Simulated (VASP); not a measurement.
# WS2 in VASP: further runs

Runs on WS2. Level: PBE+D3(BJ). Tasks: relaxation of cell and atoms.

Everything below comes from runs of VASP 6.6.1. Logs are shortened: lines on timing, memory, paths and dates and some standing lists are left out, and cuts for length are marked.

## 1. The slab as given

The cell holds a slab with vacuum, 6 atoms: a = 3.158 Å, b = 3.158 Å, c = 27.294 Å, α = 90.00°, β = 90.00°, γ = 120.00°.

## 2. Relaxation of cell and atoms, PBE+D3(BJ)

INCAR reads:

```
SYSTEM = WS2
PREC     = Accurate       ! precision mode
ENCUT    = 600            ! plane-wave cutoff, eV
EDIFF    = 1E-6           ! SCF threshold, eV
ISMEAR   = 0              ! smearing method
SIGMA    = 0.03           ! smearing width, eV
LREAL    = .FALSE.        ! projectors in reciprocal space
LASPH    = .TRUE.         ! aspherical terms in the spheres
NELM     = 80             ! most SCF steps
ALGO     = Normal         ! electronic algorithm
ISIF     = 3              ! what is computed and relaxed
LWAVE    = .FALSE.        ! write WAVECAR
LCHARG   = .FALSE.        ! write CHGCAR
GGA      = PE             ! functional
IVDW     = 12             ! dispersion correction
IBRION   = 2              ! ionic algorithm
NSW      = 90             ! ionic steps
EDIFFG   = -0.01          ! ionic threshold
LATTICE_CONSTRAINTS= .TRUE. .TRUE. .FALSE.
KPAR     = 4
```

KPOINTS reads:

```
regular mesh
0
G
  12 12 1
  0 0 0
```

POSCAR reads:

```
WS2
1.0
    3.1580000000      0.0000000000      0.0000000000
   -1.5790000000      2.7349082300      0.0000000000
    0.0000000000      0.0000000000     27.2936903300
S W
4 2
Direct
    0.3333333300      0.6666666700      0.3297465400
    0.3333333300      0.6666666700      0.4444381400
    0.0000000000      0.0000000000      0.5555618600
    0.0000000000      0.0000000000      0.6702534600
    0.6666666700      0.3333333300      0.3877810800
    0.3333333300      0.6666666700      0.6135964000
```

Potentials or basis: VASP PAW PBE potentials, release 64 (S, W_sv).

The run is started by

```sh
cat potpaw_PBE.64/S/POTCAR potpaw_PBE.64/W_sv/POTCAR > POTCAR
mpirun -np 4 vasp_std > vasp.out
```

OUTCAR:

```text
SYSTEM = WS2
   PREC = Accurate
   ENCUT = 600
   EDIFF = 1E-6
   ISMEAR = 0
   LREAL = .FALSE.
   LASPH = .TRUE.
   NELM = 80
   ISIF = 3
   GGA = PE
   IVDW = 12
   IBRION = 2
   NSW = 90
   EDIFFG = -0.01
 IVDW          = 12

 ion  position               nearest neighbor table
   1  0.333  0.667  0.330-   5 2.42   5 2.42   5 2.42
   2  0.333  0.667  0.444-   5 2.39   5 2.39   5 2.39
   3  0.000  0.000  0.556-   6 2.42   6 2.42   6 2.42
   4  0.000  0.000  0.670-   6 2.39   6 2.39   6 2.39
   5  0.667  0.333  0.388-   2 2.39   2 2.39   2 2.39   1 2.42   1 2.42   1 2.42
   6  0.333  0.667  0.614-   4 2.39   4 2.39   4 2.39   3 2.42   3 2.42   3 2.42

  LATTYP: Found a hexagonal cell.
 ALAT       =     3.1580000000
 C/A-ratio  =     8.6427138474

  Lattice vectors:

 A1 = (   3.1580000000,   0.0000000000,   0.0000000000)
 A2 = (  -1.5790000000,   2.7349082300,   0.0000000000)
 A3 = (   0.0000000000,   0.0000000000,  27.2936903300)

Analysis of symmetry for initial positions (statically):
=====================================================================
 Subroutine PRICEL returns:
 Original cell was already a primitive cell.

 Routine SETGRP: Setting up the symmetry group for a
 hexagonal supercell.

 Subroutine GETGRP returns: Found  6 space group operations
 (whereof  6 operations were pure point group operations)
 out of a pool of 24 trial point group operations.

The static configuration has the point symmetry C_3v.

Analysis of symmetry for dynamics (positions and initial velocities):
=====================================================================
 Subroutine PRICEL returns:
 Original cell was already a primitive cell.

 Routine SETGRP: Setting up the symmetry group for a
 hexagonal supercell.

 Subroutine GETGRP returns: Found  6 space group operations
 (whereof  6 operations were pure point group operations)
 out of a pool of 24 trial point group operations.

The dynamic configuration has the point symmetry C_3v.

 Subroutine INISYM returns: Found  6 space group operations
 (whereof  6 operations are pure point group operations),
 and found     1 'primitive' translations

----------------------------------------------------------------------------------------

                                     Primitive cell

  volume of cell :     235.7312

  direct lattice vectors                    reciprocal lattice vectors
     3.158000000  0.000000000  0.000000000     0.316656111  0.182821491  0.000000000
    -1.579000000  2.734908230  0.000000000     0.000000000  0.365642982  0.000000000
     0.000000000  0.000000000 27.293690330     0.000000000  0.000000000  0.036638505

  length of vectors
     3.158000000  3.158000004 27.293690330     0.365642982  0.365642982  0.036638505

  position of ions in fractional coordinates (direct lattice)
     0.333333330  0.666666670  0.329746540
     0.333333330  0.666666670  0.444438140
     0.000000000  0.000000000  0.555561860
     0.000000000  0.000000000  0.670253460
     0.666666670  0.333333330  0.387781080
     0.333333330  0.666666670  0.613596400

  ion indices of the primitive-cell ions
   primitive index   ion index
                 1           1
                 2           2
                 3           3
                 4           4
                 5           5
                 6           6

----------------------------------------------------------------------------------------

 KPOINTS: regular mesh

Automatic generation of k-mesh.
 Grid dimensions read from file:
 generate k-points for:   12   12    1

 Generating k-lattice:

  Cartesian coordinates                     Fractional coordinates (reciprocal lattice)
     0.026388009  0.015235124  0.000000000     0.083333333  0.000000000  0.000000000
     0.000000000  0.030470248  0.000000000     0.000000000  0.083333333  0.000000000
     0.000000000  0.000000000  0.036638505     0.000000000  0.000000000  1.000000000

  Length of vectors
     0.030470249  0.030470248  0.036638505

  Shift w.r.t. Gamma in fractional coordinates (k-lattice)
     0.000000000  0.000000000  0.000000000

 Subroutine IBZKPT returns following result:
 ===========================================

 Found     19 irreducible k-points:

 Following reciprocal coordinates:
            Coordinates               Weight
  0.000000  0.000000  0.000000      1.000000
  0.083333  0.000000  0.000000      6.000000
  0.166667 -0.000000  0.000000      6.000000
  0.250000 -0.000000  0.000000      6.000000
  0.333333 -0.000000  0.000000      6.000000
  0.416667 -0.000000  0.000000      6.000000
[... 11 lines left out ...]
  0.333333  0.250000  0.000000     12.000000
  0.333333  0.333333  0.000000      2.000000
   k-points           NKPTS =     19   k-points in BZ     NKDIM =     19   number of bands    NBANDS=     31
   number of dos      NEDOS =    301   number of ions     NIONS =      6
   total plane-waves  NPLWV = 175616
   dimension x,y,z NGX =    28 NGY =   28 NGZ =  224
   dimension x,y,z NGXF=    56 NGYF=   56 NGZF=  448
   ions per type =               4   2
   NGX,Y,Z   is equivalent  to a cutoff of  14.74, 14.74, 13.64 a.u.
   NGXF,Y,Z  is equivalent  to a cutoff of  29.48, 29.48, 27.29 a.u.
 SYSTEM =  WS2
   PREC   = accura    normal or accurate (medium, high low for compatibility)
   ISTART =      0    job   : 0-new  1-cont  2-samecut
   ICHARG =      2    charge: 1-file 2-atom 10-const
   ISPIN  =      1    spin polarized calculation?
   LNONCOLLINEAR =      F non collinear calculations
   LSORBIT =      F    spin-orbit coupling
   LASPH  =      T    aspherical Exc in radial PAW
   ENCUT  =  600.0 eV  44.10 Ry    6.64 a.u.   6.31  6.31 54.51*2*pi/ulx,y,z
   NELM   =     80;   NELMIN=  2; NELMDL= -5     # of ELM steps
   EDIFF  = 0.1E-05   stopping-criterion for ELM
   LREAL  =      F    real-space projection
   EDIFFG = -.1E-01   stopping-criterion for IOM
   NSW    =     90    number of steps for IOM
   IBRION =      2    ionic relax: 0-MD 1-quasi-New 2-CG
   NFREE  =      1    steps in history (QN), initial steepest desc. (CG)
   ISIF   =      3    stress and relaxation
   ISYM   =      2    0-nonsym 1-usesym 2-fastsym
   POTIM  = 0.5000    time-step for ionic-motion
   TEBEG  =    0.0;   TEEND  =   0.0 temperature during run
   PSTRESS=    0.0 pullay stress
   NELECT =      52.0000    total number of electrons
   NUPDOWN=      -1.0000    fix difference up-down
   EMIN   =  10.00;   EMAX   =-10.00  energy-range for DOS
   EFERMI =   0.00;   METHOD = LEGACY
   ISMEAR =     0;   SIGMA  =   0.03  broadening in eV -4-tet -1-fermi 0-gaus
   EFERMI_NEDOS =   21; number of points for ismear=-14 and -15
   IALGO  =     38    algorithm
   IMIX   =      4    mixing-type and parameters
     AMIX     =   0.40;   BMIX     =  1.00
     AMIX_MAG =   1.60;   BMIX_MAG =  1.00
  volume/ion in A,a.u.               =      39.29       265.13
  Fermi-wavevector in a.u.,A,eV,Ry     =   0.989168  1.869257 13.312676  0.978454
  Thomas-Fermi vector in A             =   2.120748
   LORBIT       =      0    0 simple, 1 ext, 2 COOP (PROOUT), +10 PAW based schemes
   GGA     = PE    functional components
   LHFCALC =     F    Hartree Fock is set to
   AEXX    =    0.0000 exact exchange contribution
   IVDW    =    12    specifies the selected vdW correction
   LEPSILON=     F    determine dielectric tensor
   LRPA    =     F    only Hartree local field effects (RPA)
 conjugate gradient relaxation of ions
 non-spin polarized calculation
 Gauss-broadening in eV      SIGMA  =   0.03
  energy-cutoff  :      600.00
  volume of cell :      235.73
 maximum number of plane-waves:      7895
 NGX is ok and might be reduce to    28
   NGX = 13   NGY = 13   NGZ =109

--------------------------------------- Ionic step        1  -------------------------------------------

 number of electron      52.0000000 magnetization

 Free energy of the ion-electron system (eV)
  ---------------------------------------------------
  ext. energy  EPLUGINS =         0.00000000
  ---------------------------------------------------
  free energy    TOTEN  =       -47.26091632 eV

  energy without entropy =      -47.26091632  energy(sigma->0) =      -47.26091632

------------------------ aborting loop because EDIFF is reached ----------------------------------------

 Edisp (eV)   -2.20146

 E8    (eV) :    -0.9568

  FORCE on cell =-STRESS in cart. coord.  units (eV):
  Direction    XX          YY          ZZ          XY          YZ          ZX
  --------------------------------------------------------------------------------------
  -------------------------------------------------------------------------------------
  Total       0.48156     0.48156     1.05227    -0.00000     0.00000    -0.00000
  in kB       3.27300     3.27300     7.15189    -0.00000     0.00000    -0.00000
  external pressure =        4.57 kB  Pullay stress =        0.00 kB
[... 109 lines left out ...]
  FREE ENERGIE OF THE ION-ELECTRON SYSTEM (eV)
  ---------------------------------------------------
  free  energy   TOTEN  =       -49.4771941550 eV

  energy  without entropy=      -49.4771941550  energy(sigma->0) =      -49.47719415

[... ionic steps 4 to 21 ...]

--------------------------------------- Ionic step       22  -------------------------------------------

 number of electron      51.9999999 magnetization

------------------------ aborting loop because EDIFF is reached ----------------------------------------

 Edisp (eV)   -2.22168

 E8    (eV) :    -0.9658
[... 77 lines left out ...]
  energy  without entropy=      -49.4806036187  energy(sigma->0) =      -49.48060362

--------------------------------------- Ionic step       24  -------------------------------------------

 number of electron      52.0000000 magnetization

 Free energy of the ion-electron system (eV)
  ---------------------------------------------------
  ext. energy  EPLUGINS =         0.00000000
  ---------------------------------------------------
  free energy    TOTEN  =       -47.26068024 eV

  energy without entropy =      -47.26068024  energy(sigma->0) =      -47.26068024

 E-fermi :   0.5796     XC(G=0):  -5.3240

 val. band max:        0.4228486561   @ k =   0.0000   0.0000   0.0000
 cond. band min:       1.8063847229   @ k =   0.1667   0.1667   0.0000
 fundamental gap:      1.3835360668
 Fermi energy:         0.5795969951

 k-point     1 :       0.0000    0.0000    0.0000
  band No.  band energies     occupation
      1     -74.0490      2.00000
      2     -73.9779      2.00000
      3     -38.3034      2.00000
      4     -38.2323      2.00000
      5     -38.1273      2.00000
      6     -38.1273      2.00000
[... 672 lines left out ...]
  FREE ENERGIE OF THE ION-ELECTRON SYSTEM (eV)
  ---------------------------------------------------
  free  energy   TOTEN  =       -49.4806305944 eV

  energy  without entropy=      -49.4806305944  energy(sigma->0) =      -49.48063059

 reached required accuracy - stopping structural energy minimisation
```

Run time: 8.8 min. Hardware: 4 MPI ranks of AMD EPYC 9R45 (Zen 5), shared host; peak memory 0.53 GiB.

Results:

```yaml
Free_energy: -49.4806 eV
Relaxed_volume: 39.30 Å³/atom
Relaxed_cell: a = 3.158 Å, b = 3.158 Å, c = 27.294 Å, α = 90.00°, β = 90.00°, γ = 120.00°
Space_group_after_relaxing_to_0.05_Å: P3m1 (No. 156)
Energy_gained_by_relaxing: 3.0 meV/atom
Ionic_steps: 24
Largest_force_after_relaxing: 0.005 eV/Å
Band_gap_on_the_k_mesh: 1.38 eV, indirect (least direct gap 1.85 eV)
Dispersion_energy_per_atom: -0.370 eV
```

Forces in eV/Å, atoms in the order of the input:
```
S    0.000  0.000  0.002
S    0.000  0.000  0.000
S    0.000  0.000 -0.005
S    0.000  0.000  0.002
W    0.000  0.000 -0.001
W    0.000  0.000  0.001
```

The path:
```tsv
step	energy change (eV)	largest force (eV/Å)	pressure (GPa)	volume (Å³)
1	0.0000	0.6733	0.46	235.73
2	0.0100	0.8741	-0.61	237.56
3	-0.0148	0.1127	-0.03	236.52
4	-0.0161	0.0520	-0.05	235.95
5	-0.0163	0.0162	-0.06	235.58
6	-0.0163	0.0149	-0.04	235.60
7	-0.0162	0.0332	-0.05	235.77
8	-0.0163	0.0162	-0.06	235.62
9	-0.0163	0.0167	-0.05	235.61
10	-0.0165	0.0345	-0.04	235.59
11	-0.0167	0.0729	-0.01	235.54
12	-0.0168	0.1480	0.05	235.45
13	-0.0168	0.1485	0.05	235.45
14	-0.0168	0.1483	0.05	235.46
15	-0.0168	0.1473	0.05	235.46
16	-0.0169	0.1450	0.05	235.47
17	-0.0170	0.1411	0.05	235.48
18	-0.0172	0.1347	0.04	235.51
19	-0.0176	0.1203	0.03	235.58
20	-0.0181	0.0926	0.03	235.70
21	-0.0176	0.0355	0.01	235.94
22	-0.0181	0.0792	0.02	235.75
23	-0.0182	0.0353	0.01	235.78
24	-0.0183	0.0049	0.00	235.80
```

Final structure:
```
S W
1.0
     3.15845    0.00000    0.00000
    -1.57922    2.73530    0.00000
     0.00000    0.00000   27.29369
S W
4 2
Direct
  0.33333 0.66667 0.33134
  0.33333 0.66667 0.44673
  0.00000 0.00000 0.55372
  0.00000 0.00000 0.66911
  0.66667 0.33333 0.38911
  0.33333 0.66667 0.61137
```

Caveat: spin-orbit coupling is left out, which moves the levels of the heavy elements.

(Part 1 of 2 ends here.)
